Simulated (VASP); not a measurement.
# TcRh (P-6m2) in VASP: single point with PBEsol

Aim: the single point of TcRh with PBEsol.

Program: VASP 6.6.1. These are calculated values, not measurements. Logs are shortened: lines on timing, memory, paths and dates and some standing lists are left out, and cuts for length are marked.

## Step 1: The structure

The structure is hexagonal, space group P-6m2 (No. 187). Conventional cell: a = 2.722 Å, b = 2.722 Å, c = 4.331 Å, α = 90.00°, β = 90.00°, γ = 120.00°. Around Tc (site symmetry -6m2) lie 6 Rh at 2.68 Å and 6 Tc at 2.72 Å. Rh (site symmetry -6m2) has 6 Tc at 2.68 Å and 6 Rh at 2.72 Å as nearest neighbours.

The cell comes from a database or a generator and needn't be the stable form of this composition.

## Step 2: Single point, PBEsol

INCAR reads:

```
PREC = Accurate ; ENCUT = 520
EDIFF = 1E-7 ; ISMEAR = 1
SIGMA = 0.05 ; LREAL = F
LASPH = T ; NELM = 100
ALGO = Normal ; ISIF = 2
LWAVE = F ; LCHARG = F
GGA = PS ; NBANDS = 21
```

KPOINTS reads:

```
regular mesh
0
Gamma
  9 9 5
```

POSCAR reads:

```
TcRh
1.0
    2.7220600000      0.0000000000      0.0000000000
   -1.3610300000      2.3573700000      0.0000000000
    0.0000000000      0.0000000000      4.3311300000
Tc Rh
1 1
Direct
    0.6666666667      0.3333333333      0.0000000000
    0.0000000000      0.0000000000      0.5000000000
```

Potentials or basis: VASP PAW PBE potentials, release 64 (Tc_pv, Rh_pv).

On the command line:

```bash
$ cat potpaw_PBE.64/Tc_pv/POTCAR potpaw_PBE.64/Rh_pv/POTCAR > POTCAR
$ mpirun -np 1 vasp_std > vasp.out
```

OUTCAR:

```text
PREC = Accurate
   ENCUT = 520
   EDIFF = 1E-7
   ISMEAR = 1
   LREAL = F
   LASPH = T
   NELM = 100
   ISIF = 2
   GGA = PS

 ion  position               nearest neighbor table
   1  0.667  0.333  0.000-   2 2.68   2 2.68   2 2.68   2 2.68   2 2.68   2 2.68
   2  0.000  0.000  0.500-   1 2.68   1 2.68   1 2.68   1 2.68   1 2.68   1 2.68

  LATTYP: Found a hexagonal cell.
 ALAT       =     2.7220600000
 C/A-ratio  =     1.5911221648

  Lattice vectors:

 A1 = (   2.7220600000,   0.0000000000,   0.0000000000)
 A2 = (  -1.3610300000,   2.3573700000,   0.0000000000)
 A3 = (   0.0000000000,   0.0000000000,   4.3311300000)

Analysis of symmetry for initial positions (statically):
=====================================================================
 Subroutine PRICEL returns:
 Original cell was already a primitive cell.

 Routine SETGRP: Setting up the symmetry group for a
 hexagonal supercell.

 Subroutine GETGRP returns: Found 12 space group operations
 (whereof 12 operations were pure point group operations)
 out of a pool of 24 trial point group operations.

The static configuration has the point symmetry D_3h.

Analysis of symmetry for dynamics (positions and initial velocities):
=====================================================================
 Subroutine PRICEL returns:
 Original cell was already a primitive cell.

 Routine SETGRP: Setting up the symmetry group for a
 hexagonal supercell.

 Subroutine GETGRP returns: Found 12 space group operations
 (whereof 12 operations were pure point group operations)
 out of a pool of 24 trial point group operations.

The dynamic configuration has the point symmetry D_3h.

 Subroutine INISYM returns: Found 12 space group operations
 (whereof 12 operations are pure point group operations),
 and found     1 'primitive' translations

----------------------------------------------------------------------------------------

                                     Primitive cell

  volume of cell :      27.7924

  direct lattice vectors                    reciprocal lattice vectors
     2.722060000  0.000000000  0.000000000     0.367368831  0.212100773  0.000000000
    -1.361030000  2.357370000  0.000000000     0.000000000  0.424201547  0.000000000
     0.000000000  0.000000000  4.331130000     0.000000000  0.000000000  0.230886628

  length of vectors
     2.722060000  2.722057306  4.331130000     0.424201127  0.424201547  0.230886628

  position of ions in fractional coordinates (direct lattice)
     0.666666667  0.333333333  0.000000000
     0.000000000  0.000000000  0.500000000

  ion indices of the primitive-cell ions
   primitive index   ion index
                 1           1
                 2           2

----------------------------------------------------------------------------------------

 KPOINTS: regular mesh

Automatic generation of k-mesh.
 Grid dimensions read from file:
 generate k-points for:    9    9    5

 Generating k-lattice:

  Cartesian coordinates                     Fractional coordinates (reciprocal lattice)
     0.040818759  0.023566753  0.000000000     0.111111111  0.000000000  0.000000000
     0.000000000  0.047133505  0.000000000     0.000000000  0.111111111  0.000000000
     0.000000000  0.000000000  0.046177326     0.000000000  0.000000000  0.200000000

  Length of vectors
     0.047133459  0.047133505  0.046177326

  Shift w.r.t. Gamma in fractional coordinates (k-lattice)
     0.000000000  0.000000000  0.000000000

 Subroutine IBZKPT returns following result:
 ===========================================

 Found     36 irreducible k-points:

 Following reciprocal coordinates:
            Coordinates               Weight
  0.000000  0.000000  0.000000      1.000000
  0.111111  0.000000  0.000000      6.000000
  0.222222  0.000000  0.000000      6.000000
  0.333333  0.000000  0.000000      6.000000
  0.444444  0.000000  0.000000      6.000000
  0.111111  0.111111  0.000000      6.000000
[... 16 lines left out ...]
  0.333333  0.222222  0.200000     24.000000
  0.333333  0.333333  0.200000      4.000000
 [... further k-points ...]
   k-points           NKPTS =     36   k-points in BZ     NKDIM =     36   number of bands    NBANDS=     21
   number of dos      NEDOS =    301   number of ions     NIONS =      2
   total plane-waves  NPLWV =  12800
   dimension x,y,z NGX =    20 NGY =   20 NGZ =   32
   dimension x,y,z NGXF=    40 NGYF=   40 NGZF=   64
   ions per type =               1   1
   NGX,Y,Z   is equivalent  to a cutoff of  12.21, 12.21, 12.28 a.u.
   NGXF,Y,Z  is equivalent  to a cutoff of  24.43, 24.43, 24.57 a.u.
 SYSTEM =  unknown system
   PREC   = accura    normal or accurate (medium, high low for compatibility)
   ISTART =      0    job   : 0-new  1-cont  2-samecut
   ICHARG =      2    charge: 1-file 2-atom 10-const
   ISPIN  =      1    spin polarized calculation?
   LNONCOLLINEAR =      F non collinear calculations
   LSORBIT =      F    spin-orbit coupling
   LASPH  =      T    aspherical Exc in radial PAW
   ENCUT  =  520.0 eV  38.22 Ry    6.18 a.u.   5.06  5.06  8.05*2*pi/ulx,y,z
   NELM   =    100;   NELMIN=  2; NELMDL= -5     # of ELM steps
   EDIFF  = 0.1E-06   stopping-criterion for ELM
   LREAL  =      F    real-space projection
   EDIFFG = 0.1E-05   stopping-criterion for IOM
   NSW    =      0    number of steps for IOM
   IBRION =     -1    ionic relax: 0-MD 1-quasi-New 2-CG
   NFREE  =      0    steps in history (QN), initial steepest desc. (CG)
   ISIF   =      2    stress and relaxation
   ISYM   =      2    0-nonsym 1-usesym 2-fastsym
   POTIM  = 0.5000    time-step for ionic-motion
   TEBEG  =    0.0;   TEEND  =   0.0 temperature during run
   PSTRESS=    0.0 pullay stress
   NELECT =      28.0000    total number of electrons
   NUPDOWN=      -1.0000    fix difference up-down
   EMIN   =  10.00;   EMAX   =-10.00  energy-range for DOS
   EFERMI =   0.00;   METHOD = LEGACY
   ISMEAR =     1;   SIGMA  =   0.05  broadening in eV -4-tet -1-fermi 0-gaus
   EFERMI_NEDOS =   21; number of points for ismear=-14 and -15
   IALGO  =     38    algorithm
   IMIX   =      4    mixing-type and parameters
     AMIX     =   0.40;   BMIX     =  1.00
     AMIX_MAG =   1.60;   BMIX_MAG =  1.00
  volume/ion in A,a.u.               =      13.90        93.78
  Fermi-wavevector in a.u.,A,eV,Ry     =   1.641164  3.101350 36.646189  2.693419
  Thomas-Fermi vector in A             =   2.731680
   LORBIT       =      0    0 simple, 1 ext, 2 COOP (PROOUT), +10 PAW based schemes
   GGA     = PS    functional components
   LHFCALC =     F    Hartree Fock is set to
   AEXX    =    0.0000 exact exchange contribution
   IVDW    =     0    specifies the selected vdW correction
   LEPSILON=     F    determine dielectric tensor
   LRPA    =     F    only Hartree local field effects (RPA)
 non-spin polarized calculation
 Methfessel and Paxton  Order N= 1 SIGMA  =   0.05
  energy-cutoff  :      520.00
  volume of cell :       27.79
 maximum number of plane-waves:       760
   NGX = 11   NGY = 11   NGZ = 17

 number of electron      27.9999997 magnetization

 Free energy of the ion-electron system (eV)
  ---------------------------------------------------
  ext. energy  EPLUGINS =         0.00000000
  ---------------------------------------------------
  free energy    TOTEN  =       -19.67868761 eV

  energy without entropy =      -19.67830158  energy(sigma->0) =      -19.67855894

 E-fermi :  12.4719     XC(G=0): -14.1423

 val. band max:       12.4682220925   @ k =   0.4444   0.0000   0.2000
 cond. band min:      12.5272794532   @ k =   0.2222   0.0000   0.0000
 fundamental gap:      0.0590573607
 Fermi energy:        12.4718918372

 k-point     1 :       0.0000    0.0000    0.0000
  band No.  band energies     occupation
      1     -34.4401      2.00000
      2     -34.0434      2.00000
      3     -34.0434      2.00000
      4     -26.6132      2.00000
      5     -26.0110      2.00000
      6     -26.0109      2.00000
[... 13 lines left out ...]
     20      27.1728      0.00000
     21      29.7488      0.00000

 k-point     2 :       0.1111    0.0000    0.0000
  band No.  band energies     occupation
      1     -34.4293      2.00000
      2     -34.1029      2.00000
      3     -34.0577      2.00000
      4     -26.6011      2.00000
      5     -26.1320      2.00000
      6     -26.0384      2.00000
[... 13 lines left out ...]
     20      27.9243      0.00000
     21      30.2376      0.00000

 k-point     3 :       0.2222    0.0000    0.0000
  band No.  band energies     occupation
      1     -34.4019      2.00000
      2     -34.2518      2.00000
      3     -34.0938      2.00000
      4     -26.5702      2.00000
      5     -26.4314      2.00000
      6     -26.1073      2.00000
[... 13 lines left out ...]
     20      27.2234      0.00000
     21      29.5689      0.00000

 k-point     4 :       0.3333    0.0000    0.0000
  band No.  band energies     occupation
      1     -34.4185      2.00000
      2     -34.3707      2.00000
      3     -34.1347      2.00000
      4     -26.7608      2.00000
      5     -26.5348      2.00000
      6     -26.1847      2.00000
[... 13 lines left out ...]
     20      23.7329      0.00000
     21      27.4120      0.00000

 k-point     5 :       0.4444    0.0000    0.0000
  band No.  band energies     occupation
      1     -34.5258      2.00000
      2     -34.3503      2.00000
      3     -34.1612      2.00000
      4     -26.9698      2.00000
      5     -26.5114      2.00000
      6     -26.2348      2.00000
[... 13 lines left out ...]
     20      23.6200      0.00000
     21      25.5578      0.00000
[... 382 lines left out ...]
     20      23.9282      0.00000
     21      24.9766      0.00000

 k-point    22 :       0.2222    0.2222    0.2000
  band No.  band energies     occupation
      1     -34.4294      2.00000
      2     -34.3576      2.00000
      3     -34.2182      2.00000
      4     -26.7720      2.00000
      5     -26.5175      2.00000
      6     -26.3540      2.00000
[... 13 lines left out ...]
     20      24.2809      0.00000
     21      26.0194      0.00000

 k-point    23 :       0.3333    0.2222    0.2000
  band No.  band energies     occupation
      1     -34.4674      2.00000
      2     -34.3439      2.00000
      3     -34.2841      2.00000
      4     -26.8451      2.00000
      5     -26.4961      2.00000
      6     -26.4832      2.00000
[... 13 lines left out ...]
     20      23.3764      0.00000
     21      25.5931      0.00000

 k-point    24 :       0.3333    0.3333    0.2000
  band No.  band energies     occupation
      1     -34.3969      2.00000
      2     -34.3916      2.00000
      3     -34.3391      2.00000
      4     -26.7039      2.00000
      5     -26.6985      2.00000
      6     -26.4881      2.00000
[... 13 lines left out ...]
     20      25.4040      0.00000
     21      25.4561      0.00000

 [... further k-points ...]
[... 5 lines left out ...]
  --------------------------------------------------------------------------------------
  -------------------------------------------------------------------------------------
  Total       -1.2150334     -1.2150302     -0.6665562      0.0000000     -0.0000000     -0.0000000
  in kB      -70.0441911    -70.0440063    -38.4256042      0.0000000     -0.0000000     -0.0000000
  external PRESSURE =     -59.5046005 kB  Pullay stress =       0.0000000 kB

 VOLUME and BASIS-vectors are now :
 -----------------------------------------------------------------------------
  energy-cutoff  :      520.00
  volume of cell :       27.79
      direct lattice vectors                 reciprocal lattice vectors
     2.722060000  0.000000000  0.000000000     0.367368831  0.212100773  0.000000000
    -1.361030000  2.357370000  0.000000000     0.000000000  0.424201547  0.000000000
     0.000000000  0.000000000  4.331130000     0.000000000  0.000000000  0.230886628

 POSITION                                       TOTAL-FORCE (eV/Angst)
 -----------------------------------------------------------------------------------
      1.36103      0.78579      0.00000         0.000000      0.000000      0.000000
      0.00000      0.00000      2.16556        -0.000000      0.000000      0.000000
 -----------------------------------------------------------------------------------
    total drift:                               -0.000000      0.000010     -0.000000

  FREE ENERGIE OF THE ION-ELECTRON SYSTEM (eV)
  ---------------------------------------------------
  free  energy   TOTEN  =       -19.6786876138 eV

  energy  without entropy=      -19.6783015803  energy(sigma->0) =      -19.67855894
```

Run time: 18 s. Hardware: 1 thread of Intel Xeon Platinum 8259CL at 2.50GHz (Skylake/Cascade Lake), shared host; peak memory 0.15 GiB.

What came out:

```yaml
Free_energy: -19.6787 eV
Pressure: -6.0 GPa
Band_gap_on_the_k_mesh: none (metal or under the smearing width)
```

Caveat: the PAW data sets were made with another functional, which shifts forces and pressure a little.
